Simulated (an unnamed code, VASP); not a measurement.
## SiS2: VASP beside the unnamed code

One calculation is typed for both programs; each brings its own data sets. How far apart do they land? The cell is taken from a series of runs on this material, whose earlier steps may have relaxed, scaled, displaced or heated it; both programs get it as it stands.

Program: the unnamed code. Level of theory: plane waves, with VASP 6.6.1 beside it; PBEsol with D3(BJ). Results are calculated unless marked as measured.

## (1) The structure

Symmetry: I-42d, No. 122, tetragonal system. Conventional cell: a = 5.291 Å, b = 5.291 Å, c = 8.697 Å, α = 90.00°, β = 90.00°, γ = 90.00°. Nearest to Si lie 4 S at 2.13 Å. S has 2 Si at 2.13 Å nearest. Farther neighbours and most contacts between anions are not listed.

## (2) VASP: relaxation of cell and atoms, PBEsol with D3(BJ)

The relaxed volume is the usual yardstick between codes: in a stiff, nearly cubic crystal its relative difference is about their pressure difference at one cell divided by the bulk modulus.

Lines of VASP's logs that name or quote its potential files are left out.

Input file INCAR:

```
SYSTEM = SiS2
PREC = Accurate
ENCUT = 500
EDIFF = 1E-07
NELM = 120
ISMEAR = 0
SIGMA = 0.01
LREAL = .FALSE.
ALGO = Normal
GGA = PS
IVDW = 12
NBANDS = 22
LORBIT = 11
LWAVE = .FALSE.
LCHARG = .FALSE.
ISIF = 3
IBRION = 2
NSW = 80
EDIFFG = -0.005
LASPH = .TRUE.
GGA_COMPAT = .FALSE.
NELMIN = 4
EFERMI = MIDGAP
KPAR = 2
```

Input file POSCAR:

```
SiS2
1.0
   -2.6454480000      2.6454480000      4.3486800000
    2.6454480000     -2.6454480000      4.3486800000
    2.6454480000      2.6454480000     -4.3486800000
Si S
2 4
Direct
    0.0000000000      0.0000000000      0.0000000000
    0.7500000000      0.2500000000      0.5000000000
    0.3750000000      0.3651655599      0.4901655599
    0.6348346291      0.1250000000      0.0098346291
    0.8749998850      0.8848345142      0.5098346291
    0.1151655599      0.6250000000      0.9901655599
```

Input file KPOINTS:

```
Automatic mesh
0
Gamma
8 8 8
0 0 0
```

The projector-augmented-wave data sets are Si and S (PBE family, release 64).

Command:

```console
> mpirun -np 2 vasp_std
```

Numbers of over 12 decimals in the logs are rounded to 6 here.

The log of the run:

```text
[banner, memory and clock lines left out]
running    2 mpi-ranks, on    1 nodes
 distrk:  each k-point on    1 cores,    2 groups
 distr:  one band on    1 cores,    1 groups

 POSCAR found type information on POSCAR SiS
 POSCAR found :  2 types and       6 ions
|                                                                             |
|               ----> ADVICE to this user running VASP <----                  |
|                                                                             |
|     You enforced a specific xc type in the INCAR file but a different       |
|     [... a line on the potential file left out ...]
|     I HOPE YOU KNOW WHAT YOU ARE DOING!                                     |
|                                                                             |

 LDA part: xc-table for (Slater+PW92), standard interpolation
 POSCAR, INCAR and KPOINTS ok, starting setup
 FFT: planning ... GRIDC
 FFT: planning ... GRID_SOFT
 FFT: planning ... GRID
 WAVECAR not read
 entering main loop
       N       E                     dE             d eps       ncg     rms          rms(c)
DAV:   1     0.148772334161E+03    0.14877E+03   -0.13283E+04  2596   0.119E+03
DAV:   2    -0.219347383355E+02   -0.17071E+03   -0.16206E+03  3568   0.205E+02
DAV:   3    -0.334350485199E+02   -0.11500E+02   -0.11390E+02  3298   0.582E+01
DAV:   4    -0.336659226852E+02   -0.23087E+00   -0.23023E+00  3330   0.983E+00
DAV:   5    -0.336719359025E+02   -0.60132E-02   -0.60108E-02  3320   0.150E+00    0.176E+01
DAV:   6    -0.330279146938E+02    0.64402E+00   -0.94009E-01  3118   0.440E+00    0.109E+01
DAV:   7    -0.329160983693E+02    0.11182E+00   -0.55469E-01  3160   0.352E+00    0.223E+00
DAV:   8    -0.329083748854E+02    0.77235E-02   -0.70711E-02  3136   0.137E+00    0.836E-01
DAV:   9    -0.329082208379E+02    0.15405E-03   -0.30204E-03  3258   0.339E-01    0.317E-01
DAV:  10    -0.329081252768E+02    0.95561E-04   -0.82063E-04  3172   0.150E-01    0.219E-01
DAV:  11    -0.329081430971E+02   -0.17820E-04   -0.89062E-05  3178   0.629E-02    0.317E-02
DAV:  12    -0.329081458336E+02   -0.27365E-05   -0.79028E-06  3302   0.171E-02    0.148E-02
DAV:  13    -0.329081460770E+02   -0.24330E-06   -0.12305E-06  3232   0.609E-03    0.843E-03
DAV:  14    -0.329081461309E+02   -0.53998E-07   -0.62363E-08  2138   0.172E-03
   1 F= -.34366485E+02 E0= -.34366485E+02  d E =-.343665E+02
 curvature:   0.00 expect dE= 0.000E+00 dE for cont linesearch  0.000E+00
 trial: gam= 0.00000 g(F)=  0.279E-04 g(S)=  0.177E-03 ort = 0.000E+00 (trialstep = 0.100E+01)
 search vector abs. value=  0.205E-03
 bond charge predicted
       N       E                     dE             d eps       ncg     rms          rms(c)
DAV:   1    -0.329055076543E+02    0.26384E-02   -0.88782E-03  2968   0.511E-01    0.169E-01
DAV:   2    -0.329052614183E+02    0.24624E-03   -0.64680E-04  3106   0.142E-01    0.535E-02
DAV:   3    -0.329052058596E+02    0.55559E-04   -0.17140E-04  3046   0.590E-02    0.182E-02
DAV:   4    -0.329052026354E+02    0.32242E-05   -0.71640E-06  3196   0.154E-02    0.106E-02
DAV:   5    -0.329052032609E+02   -0.62549E-06   -0.19142E-06  3142   0.702E-03    0.645E-03
DAV:   6    -0.329052039882E+02   -0.72727E-06   -0.10233E-07  2132   0.217E-03    0.131E-03
DAV:   7    -0.329052042412E+02   -0.25301E-06   -0.78212E-08  1808   0.154E-03    0.464E-04
DAV:   8    -0.329052041845E+02    0.56687E-07   -0.98861E-09  1742   0.673E-04
   2 F= -.34366489E+02 E0= -.34366489E+02  d E =-.313330E-05
 trial-energy change:   -0.000003  1 .order    0.000003   -0.000205    0.000210
 step:   0.5148(harm=  0.4931)  dis= 0.00030  next Energy=   -34.366539 (dE=-0.535E-04)
 bond charge predicted
       N       E                     dE             d eps       ncg     rms          rms(c)
DAV:   1    -0.329067601296E+02   -0.15559E-02   -0.20837E-03  2914   0.248E-01    0.820E-02
DAV:   2    -0.329067027053E+02    0.57424E-04   -0.15217E-04  3064   0.686E-02    0.260E-02
DAV:   3    -0.329066887888E+02    0.13916E-04   -0.40440E-05  3004   0.287E-02    0.877E-03
DAV:   4    -0.329066865056E+02    0.22832E-05   -0.16778E-06  3172   0.744E-03    0.514E-03
DAV:   5    -0.329066854613E+02    0.10443E-05   -0.44303E-07  3122   0.338E-03    0.310E-03
DAV:   6    -0.329066850957E+02    0.36554E-06   -0.23817E-08  1730   0.105E-03    0.646E-04
DAV:   7    -0.329066849632E+02    0.13257E-06   -0.18212E-08  1622   0.743E-04    0.224E-04
DAV:   8    -0.329066849903E+02   -0.27137E-07   -0.23015E-09  1568   0.326E-04
   3 F= -.34366539E+02 E0= -.34366539E+02  d E =-.537275E-04
 curvature:  -0.25 expect dE=-0.142E-05 dE for cont linesearch -0.644E-07
 trial: gam= 0.06399 g(F)=  0.311E-05 g(S)=  0.267E-05 ort =-0.732E-05 (trialstep = 0.903E+00)
 search vector abs. value=  0.568E-05
 reached required accuracy - stopping structural energy minimisation
```

OUTCAR, selected parts (step 2):

```text
ion  position               nearest neighbor table
   1  0.000  0.000  0.000-   5 2.13   4 2.13   3 2.13   6 2.13
   2  0.750  0.250  0.500-   4 2.13   5 2.13   3 2.13   6 2.13
   3  0.375  0.365  0.490-   1 2.13   2 2.13
   4  0.635  0.125  0.010-   1 2.13   2 2.13
   5  0.875  0.885  0.510-   1 2.13   2 2.13
   6  0.115  0.625  0.990-   1 2.13   2 2.13

  LATTYP: Found a body centered tetragonal cell.
 ALAT       =     5.2908960000
 C/A-ratio  =     1.6438349951

 Subroutine GETGRP returns: Found  8 space group operations
 (whereof  4 operations were pure point group operations)

The static configuration has the point symmetry S_4 .
 The point group associated with its full space group is D_2d.

 Found     59 irreducible k-points:

   k-points           NKPTS =     59   k-points in BZ     NKDIM =     59   number of bands    NBANDS=     22

   dimension x,y,z NGX =    42 NGY =   42 NGZ =   42
   dimension x,y,z NGXF=    84 NGYF=   84 NGZF=   84

   ENCUT  =  500.0 eV  36.75 Ry    6.06 a.u.  10.46 10.46 10.46*2*pi/ulx,y,z

   NELECT =      32.0000    total number of electrons

 k-points in reciprocal lattice and weights: Automatic mesh
   0.00000000  0.00000000  0.00000000       0.002
   0.12500000  0.00000000 -0.00000000       0.016
   0.25000000  0.00000000 -0.00000000       0.016
   0.37500000  0.00000000 -0.00000000       0.016
   0.50000000  0.00000000 -0.00000000       0.008
   0.12500000  0.12500000 -0.00000000       0.016
   0.25000000  0.12500000 -0.00000000       0.031
   0.37500000  0.12500000 -0.00000000       0.031
   0.50000000  0.12500000 -0.00000000       0.031
[...]
-0.37500000 -0.37500000  0.37500000       0.004
   0.50000000  0.50000000  0.50000000       0.002

 Edisp (eV)   -1.46128

 average (electrostatic) potential at core
       1 -85.3447       2 -85.3446       3 -86.7855       4 -86.7855       5 -86.7855
       6 -86.7855

 E-fermi :   5.0184

 k-point     1 :       0.0000    0.0000    0.0000
  band No.  band energies     occupation
    ...
     12       1.9547      2.00000
     13       1.9547      2.00000
     14       3.3550      2.00000
     15       3.3550      2.00000
     16       3.6998      2.00000
     17       6.2939      0.00000
     18       7.4110      0.00000
     19       7.9794      0.00000
     20       9.3770      0.00000
     21       9.3770      0.00000
    ...

 k-point     2 :       0.1250    0.0000   -0.0000
  band No.  band energies     occupation
    ...
     12       1.9109      2.00000
     13       2.0791      2.00000
     14       3.0277      2.00000
     15       3.2893      2.00000
     16       3.6042      2.00000
     17       6.5429      0.00000
     18       7.5923      0.00000
     19       8.2002      0.00000
     20       9.1686      0.00000
     21       9.2048      0.00000
    ...

 k-point     3 :       0.2500    0.0000   -0.0000
  band No.  band energies     occupation
    ...
     12       1.8012      2.00000
     13       2.0036      2.00000
     14       2.6562      2.00000
     15       3.2013      2.00000
     16       3.5112      2.00000
     17       7.1968      0.00000
     18       7.7972      0.00000
     19       8.3483      0.00000
     20       8.7815      0.00000
     21       9.0352      0.00000
    ...

 Edisp (eV)   -1.45985

  Total      -0.00545    -0.00545     0.01649     0.00000     0.00000     0.00000
  in kB      -0.07186    -0.07186     0.21730     0.00000     0.00000     0.00000
  external pressure =        0.02 kB  Pullay stress =        0.00 kB

  energy-cutoff  :      500.00
  volume of cell :      121.61
      direct lattice vectors                 reciprocal lattice vectors
    -2.644367728  2.644367728  4.347775667     0.000000000  0.189081116  0.115001334
     2.644367728 -2.644367728  4.347775667     0.189081116  0.000000000  0.115001334
     2.644367728  2.644367728 -4.347775667     0.189081116  0.189081116  0.000000000

 POSITION                                       TOTAL-FORCE (eV/Angst)
 -----------------------------------------------------------------------------------
      0.00000     -0.00000      0.00000         0.000000     -0.000000      0.000000
      0.00000      2.64437      2.17389         0.000000     -0.000000      0.000000
      1.26987      1.32218      1.08694         0.004016     -0.000000      0.000000
     -1.32218      1.37449      3.26083         0.000000     -0.004016     -0.000000
      1.37449      1.32218      5.43472        -0.004016     -0.000000     -0.000000
      3.96655      1.26987     -1.08694         0.000000      0.004016      0.000000
 -----------------------------------------------------------------------------------
    total drift:                               -0.000556     -0.000489      0.000564

  FREE ENERGIE OF THE ION-ELECTRON SYSTEM (eV)
  ---------------------------------------------------
  free  energy   TOTEN  =       -34.3665391580 eV

  energy  without entropy=      -34.3665391580  energy(sigma->0) =      -34.36653916

 reached required accuracy - stopping structural energy minimisation

 total charge
# of ion       s       p       d       tot
------------------------------------------
    1        0.711   0.873   0.000   1.584
    2        0.711   0.873   0.000   1.584
    3        1.346   2.400   0.000   3.746
    4        1.346   2.400   0.000   3.746
    5        1.346   2.400   0.000   3.746
    6        1.346   2.400   0.000   3.746
--------------------------------------------------
tot          6.806  11.347   0.000  18.153

[... 3 further parts left out ...]
```

(Part 1 of 2 ends here.)

[Lines on the potential files, build, host, timing and source positions are cut from VASP's logs without a mark.]

[Logs are printed without paths, hosts, clocks, repeated set-up lines and the standing remarks that a program may print on its own settings, such as how far it seeks lower states.]

[Hosts, paths, dates, database ids (printed as entryN), source tags and the programs' standing remarks are cut or masked in the printed files.]

[VASP runs that did not converge can be left out without a line of their own.]
